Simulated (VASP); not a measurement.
# Te2Au (P-3m1) in VASP: single point with PBEsol

Aim: the single point of Te2Au with PBEsol.

All numbers are computed with VASP 6.6.1; they aren't measurements. Logs are shortened: lines on timing, memory, paths and dates and some standing lists are left out, and cuts for length are marked.

### Step 1. The cell of the first run

It takes space group P-3m1 (No. 164, trigonal). Conventional cell: a = 4.155 Å, b = 4.155 Å, c = 5.084 Å, α = 90.00°, β = 90.00°, γ = 120.00°. Within 3.8 Å of Te (site symmetry 3m) lie 3 Au at 2.81 Å and 6 Te at 3.22 to 3.79 Å. Au (site symmetry -3m) has 6 Te at 2.81 Å within 3.7 Å.

### Step 2. Single point, PBEsol

Contents of POSCAR:

```
Te2Au
1.0
    4.1553894809      0.0000000000      0.0000000000
   -2.0776947404      3.5986728531      0.0000000000
    0.0000000000      0.0000000000      5.0843761547
Te Au
2 1
Direct
    0.6666666667      0.3333333333      0.2890814086
    0.3333333333      0.6666666667      0.7109185914
    0.0000000000      0.0000000000      0.0000000000
```

Contents of INCAR.step1:

```
SYSTEM = Te2Au
ALGO = Normal
EDIFF = 1E-6
ENCUT = 520
GGA = PS
ISIF = 2
ISMEAR = 0
LASPH = .TRUE.
LCHARG = .TRUE.
LMAXMIX = 4
LREAL = .FALSE.
LWAVE = .FALSE.
NBANDS = 18
NELM = 100
PREC = Accurate
SIGMA = 0.1
```

Contents of KPOINTS.step1:

```
k-points
0
G
  12 12 8
  0 0 0
```

Contents of INCAR.step2:

```
SYSTEM = Te2Au
ALGO = Normal
EDIFF = 1E-6
ENCUT = 520
GGA = PS
ICHARG = 11
ISIF = 2
ISMEAR = -5
LASPH = .TRUE.
LCHARG = .FALSE.
LMAXMIX = 4
LORBIT = 11
LREAL = .FALSE.
LWAVE = .FALSE.
NBANDS = 18
NEDOS = 1001
NELM = 100
PREC = Accurate
SIGMA = 0.1
```

Contents of KPOINTS.step2:

```
k-points
0
G
  18 18 12
  0 0 0
```

Potentials or basis: VASP PAW PBE potentials, release 64 (Te, Au).

Run with:

```console
$ cat potpaw_PBE.64/Te/POTCAR potpaw_PBE.64/Au/POTCAR > POTCAR
$ cp INCAR.step1 INCAR
$ cp KPOINTS.step1 KPOINTS
$ mpirun -np 1 vasp_std > vasp.out
$ cp INCAR.step2 INCAR
$ cp KPOINTS.step2 KPOINTS
$ mpirun -np 1 vasp_std > vasp.out
```

OUTCAR:

```text
SYSTEM = Te2Au
   EDIFF = 1E-6
   ENCUT = 520
   GGA = PS
   ICHARG = 11
   ISIF = 2
   ISMEAR = -5
   LASPH = .TRUE.
   LORBIT = 11
   LREAL = .FALSE.
   NELM = 100
   PREC = Accurate

 ion  position               nearest neighbor table
   1  0.667  0.333  0.289-   3 2.81   3 2.81   3 2.81   2 3.22   2 3.22   2 3.22
   2  0.333  0.667  0.711-   3 2.81   3 2.81   3 2.81   1 3.22   1 3.22   1 3.22
   3  0.000  0.000  0.000-   1 2.81   2 2.81   2 2.81   1 2.81   1 2.81   2 2.81

  LATTYP: Found a hexagonal cell.
 ALAT       =     4.1553894809
 C/A-ratio  =     1.2235618774

  Lattice vectors:

 A1 = (   4.1553894809,   0.0000000000,   0.0000000000)
 A2 = (  -2.0776947404,   3.5986728531,   0.0000000000)
 A3 = (   0.0000000000,   0.0000000000,   5.0843761547)

Analysis of symmetry for initial positions (statically):
=====================================================================
 Subroutine PRICEL returns:
 Original cell was already a primitive cell.

 Routine SETGRP: Setting up the symmetry group for a
 hexagonal supercell.

 Subroutine GETGRP returns: Found 12 space group operations
 (whereof 12 operations were pure point group operations)
 out of a pool of 24 trial point group operations.

The static configuration has the point symmetry D_3d.

Analysis of symmetry for dynamics (positions and initial velocities):
=====================================================================
 Subroutine PRICEL returns:
 Original cell was already a primitive cell.

 Routine SETGRP: Setting up the symmetry group for a
 hexagonal supercell.

 Subroutine GETGRP returns: Found 12 space group operations
 (whereof 12 operations were pure point group operations)
 out of a pool of 24 trial point group operations.

The dynamic configuration has the point symmetry D_3d.

 Subroutine INISYM returns: Found 12 space group operations
 (whereof 12 operations are pure point group operations),
 and found     1 'primitive' translations

----------------------------------------------------------------------------------------

                                     Primitive cell

  volume of cell :      76.0312

  direct lattice vectors                    reciprocal lattice vectors
     4.155389481  0.000000000  0.000000000     0.240651329  0.138940109  0.000000000
    -2.077694740  3.598672853  0.000000000     0.000000000  0.277880219  0.000000000
     0.000000000  0.000000000  5.084376155     0.000000000  0.000000000  0.196680963

  length of vectors
     4.155389481  4.155389481  5.084376155     0.277880219  0.277880219  0.196680963

  position of ions in fractional coordinates (direct lattice)
     0.666666667  0.333333333  0.289081409
     0.333333333  0.666666667  0.710918591
     0.000000000  0.000000000  0.000000000

  ion indices of the primitive-cell ions
   primitive index   ion index
                 1           1
                 2           2
                 3           3

----------------------------------------------------------------------------------------

 KPOINTS: k-points

Automatic generation of k-mesh.
 Grid dimensions read from file:
 generate k-points for:   18   18   12

 Generating k-lattice:

  Cartesian coordinates                     Fractional coordinates (reciprocal lattice)
     0.013369518  0.007718895  0.000000000     0.055555556  0.000000000  0.000000000
     0.000000000  0.015437790  0.000000000     0.000000000  0.055555556  0.000000000
     0.000000000  0.000000000  0.016390080     0.000000000  0.000000000  0.083333333

  Length of vectors
     0.015437790  0.015437790  0.016390080

  Shift w.r.t. Gamma in fractional coordinates (k-lattice)
     0.000000000  0.000000000  0.000000000

 TETIRR: Found   5714 inequivalent tetrahedra from    23328

 Subroutine IBZKPT returns following result:
 ===========================================

 Found    394 irreducible k-points:

 Following reciprocal coordinates:
            Coordinates               Weight
  0.000000  0.000000  0.000000      1.000000
  0.055556 -0.000000  0.000000      6.000000
  0.111111 -0.000000  0.000000      6.000000
  0.166667  0.000000  0.000000      6.000000
  0.222222  0.000000  0.000000      6.000000
  0.277778  0.000000  0.000000      6.000000
[... 16 lines left out ...]
  0.333333  0.111111  0.000000     12.000000
  0.388889  0.111111  0.000000     12.000000
 [... further k-points ...]
   k-points           NKPTS =    394   k-points in BZ     NKDIM =    394   number of bands    NBANDS=     18
   number of dos      NEDOS =   1001   number of ions     NIONS =      3
   total plane-waves  NPLWV =  40960
   dimension x,y,z NGX =    32 NGY =   32 NGZ =   40
   dimension x,y,z NGXF=    64 NGYF=   64 NGZF=   80
   ions per type =               2   1
   NGX,Y,Z   is equivalent  to a cutoff of  12.80, 12.80, 13.08 a.u.
   NGXF,Y,Z  is equivalent  to a cutoff of  25.60, 25.60, 26.16 a.u.
 SYSTEM =  Te2Au
   PREC   = accura    normal or accurate (medium, high low for compatibility)
   ISTART =      0    job   : 0-new  1-cont  2-samecut
   ICHARG =     11    charge: 1-file 2-atom 10-const
   ISPIN  =      1    spin polarized calculation?
   LNONCOLLINEAR =      F non collinear calculations
   LSORBIT =      F    spin-orbit coupling
   LASPH  =      T    aspherical Exc in radial PAW
   ENCUT  =  520.0 eV  38.22 Ry    6.18 a.u.   7.73  7.73  9.45*2*pi/ulx,y,z
   NELM   =    100;   NELMIN=  2; NELMDL=  0     # of ELM steps
   EDIFF  = 0.1E-05   stopping-criterion for ELM
   LREAL  =      F    real-space projection
   EDIFFG = 0.1E-04   stopping-criterion for IOM
   NSW    =      0    number of steps for IOM
   IBRION =     -1    ionic relax: 0-MD 1-quasi-New 2-CG
   NFREE  =      0    steps in history (QN), initial steepest desc. (CG)
   ISIF   =      2    stress and relaxation
   ISYM   =      2    0-nonsym 1-usesym 2-fastsym
   POTIM  = 0.5000    time-step for ionic-motion
   TEBEG  =    0.0;   TEEND  =   0.0 temperature during run
   PSTRESS=    0.0 pullay stress
   NELECT =      23.0000    total number of electrons
   NUPDOWN=      -1.0000    fix difference up-down
   EMIN   =  10.00;   EMAX   =-10.00  energy-range for DOS
   EFERMI =   0.00;   METHOD = LEGACY
   ISMEAR =    -5;   SIGMA  =   0.10  broadening in eV -4-tet -1-fermi 0-gaus
   EFERMI_NEDOS =   21; number of points for ismear=-14 and -15
   IALGO  =     38    algorithm
   IMIX   =      4    mixing-type and parameters
     AMIX     =   0.40;   BMIX     =  1.00
     AMIX_MAG =   1.60;   BMIX_MAG =  1.00
  volume/ion in A,a.u.               =      25.34       171.03
  Fermi-wavevector in a.u.,A,eV,Ry     =   1.098973  2.076757 16.432310  1.207741
  Thomas-Fermi vector in A             =   2.235359
   LORBIT       =     11    0 simple, 1 ext, 2 COOP (PROOUT), +10 PAW based schemes
   GGA     = PS    functional components
   LHFCALC =     F    Hartree Fock is set to
   AEXX    =    0.0000 exact exchange contribution
   IVDW    =     0    specifies the selected vdW correction
   LEPSILON=     F    determine dielectric tensor
   LRPA    =     F    only Hartree local field effects (RPA)
 non-spin polarized calculation
 Fermi weights with tetrahedron method with Bloechl corrections
  energy-cutoff  :      520.00
  volume of cell :       76.03
 maximum number of plane-waves:      2077
 NGX is ok and might be reduce to    32

 number of electron      23.0000001 magnetization

 Free energy of the ion-electron system (eV)
  ---------------------------------------------------
  ext. energy  EPLUGINS =         0.00000000
  ---------------------------------------------------
  free energy    TOTEN  =       -11.28674002 eV

  energy without entropy =      -11.28674002  energy(sigma->0) =      -11.28674002

 E-fermi :   7.9002     XC(G=0): -10.5710

 val. band max:        8.0442246430   @ k =   0.0556  -0.0000   0.2500
 cond. band min:       7.7944872166   @ k =   0.1667   0.1667   0.0000
 fundamental gap:     -0.2497374264
 Fermi energy:         7.9001609687

 k-point     1 :       0.0000    0.0000    0.0000
  band No.  band energies     occupation
      1      -5.7663      2.00000
      2      -2.1947      2.00000
      3       1.3672      2.00000
      4       2.0560      2.00000
      5       2.0560      2.00000
      6       3.2617      2.00000
[... 10 lines left out ...]
     17      13.7513      0.00000
     18      16.8151      0.00000

 k-point     2 :       0.0556   -0.0000    0.0000
  band No.  band energies     occupation
      1      -5.7364      2.00000
      2      -2.2182      2.00000
      3       1.4019      2.00000
      4       2.0694      2.00000
      5       2.0936      2.00000
      6       3.2507      2.00000
[... 10 lines left out ...]
     17      13.7904      0.00000
     18      16.2220      0.00000

 k-point     3 :       0.1111   -0.0000    0.0000
  band No.  band energies     occupation
      1      -5.6473      2.00000
      2      -2.2865      2.00000
      3       1.5035      2.00000
      4       2.1085      2.00000
      5       2.2022      2.00000
      6       3.2154      2.00000
[... 10 lines left out ...]
     17      13.8939      0.00000
     18      15.4983      0.00000

 k-point     4 :       0.1667    0.0000    0.0000
  band No.  band energies     occupation
      1      -5.5014      2.00000
      2      -2.3935      2.00000
      3       1.6651      2.00000
      4       2.1696      2.00000
      5       2.3676      2.00000
      6       3.1437      2.00000
[... 375 lines left out ...]
      4       2.2244      2.00000
      5       2.6252      2.00000
      6       2.9424      2.00000
[... 10 lines left out ...]
     17      14.4373      0.00000
     18      14.9216      0.00000

 k-point    23 :       0.3333    0.1111    0.0000
  band No.  band energies     occupation
      1      -4.4209      2.00000
      2      -3.1229      2.00000
      3       1.7730      2.00000
      4       2.3117      2.00000
      5       2.7286      2.00000
      6       3.0386      2.00000
[... 10 lines left out ...]
     17      14.7144      0.00000
     18      15.2593      0.00000

 k-point    24 :       0.3889    0.1111    0.0000
  band No.  band energies     occupation
      1      -4.1530      2.00000
      2      -3.3288      2.00000
      3       1.5162      2.00000
      4       2.3606      2.00000
      5       2.7767      2.00000
      6       3.1424      2.00000
[... 10 lines left out ...]
     17      14.7035      0.00000
     18      16.0252      0.00000

 [... further k-points ...]

------------------------ aborting loop because EDIFF is reached ----------------------------------------

  FORCE on cell =-STRESS in cart. coord.  units (eV):
  Direction    XX          YY          ZZ          XY          YZ          ZX
  --------------------------------------------------------------------------------------
  -------------------------------------------------------------------------------------
  Total       -0.0428842     -0.0428842     -0.0423356     -0.0000000     -0.0000000      0.0000000
  in kB       -0.9036821     -0.9036821     -0.8921227     -0.0000000     -0.0000000      0.0000000
  external PRESSURE =      -0.8998290 kB  Pullay stress =       0.0000000 kB

 VOLUME and BASIS-vectors are now :
 -----------------------------------------------------------------------------
  energy-cutoff  :      520.00
  volume of cell :       76.03
      direct lattice vectors                 reciprocal lattice vectors
     4.155389481  0.000000000  0.000000000     0.240651329  0.138940109  0.000000000
    -2.077694740  3.598672853  0.000000000     0.000000000  0.277880219  0.000000000
     0.000000000  0.000000000  5.084376155     0.000000000  0.000000000  0.196680963

 POSITION                                       TOTAL-FORCE (eV/Angst)
 -----------------------------------------------------------------------------------
      2.07769      1.19956      1.46980        -0.000000      0.000000     -0.005083
     -0.00000      2.39912      3.61458         0.000000      0.000000      0.005083
      0.00000      0.00000      0.00000         0.000000      0.000000      0.000000
 -----------------------------------------------------------------------------------
    total drift:                               -0.000000     -0.000000      0.000000

  FREE ENERGIE OF THE ION-ELECTRON SYSTEM (eV)
  ---------------------------------------------------
  free  energy   TOTEN  =       -11.2867400200 eV

  energy  without entropy=      -11.2867400200  energy(sigma->0) =      -11.28674002

 total charge

# of ion       s       p       d       tot
------------------------------------------
    1        1.418   1.808   0.061   3.288
    2        1.418   1.808   0.061   3.288
    3        0.613   0.408   8.671   9.692
--------------------------------------------------
tot          3.450   4.024   8.794  16.268
```

It took 4.2 min on 1 thread of AMD EPYC 9R45 (Zen 5), shared host; peak memory 0.58 GiB.

Results:

```
Valence electrons inside the program's atomic spheres : Te 3.29; Au 9.69
```

Levels at points of the mesh, in eV from the Fermi level:
```tsv
k point	band 9	band 10	band 11	band 12	band 13	band 14
(0.00, 0.00, 0.00)	-0.41	-0.41	-0.33	-0.33	1.06	2.97
(0.50, 0.00, 0.00)	-3.62	-3.50	-2.64	-0.96	2.04	3.61
(0.00, 0.00, 0.50)	-2.08	-1.58	-1.58	1.42	1.42	4.03
(0.50, 0.00, 0.50)	-4.18	-1.71	-0.93	-0.68	0.41	4.06
```

Caveat: the PAW data sets were made with another functional, which shifts forces and pressure a little; spin-orbit coupling is left out, which moves the levels of the heavy elements; tetrahedron occupations give inexact forces and stress in metals.
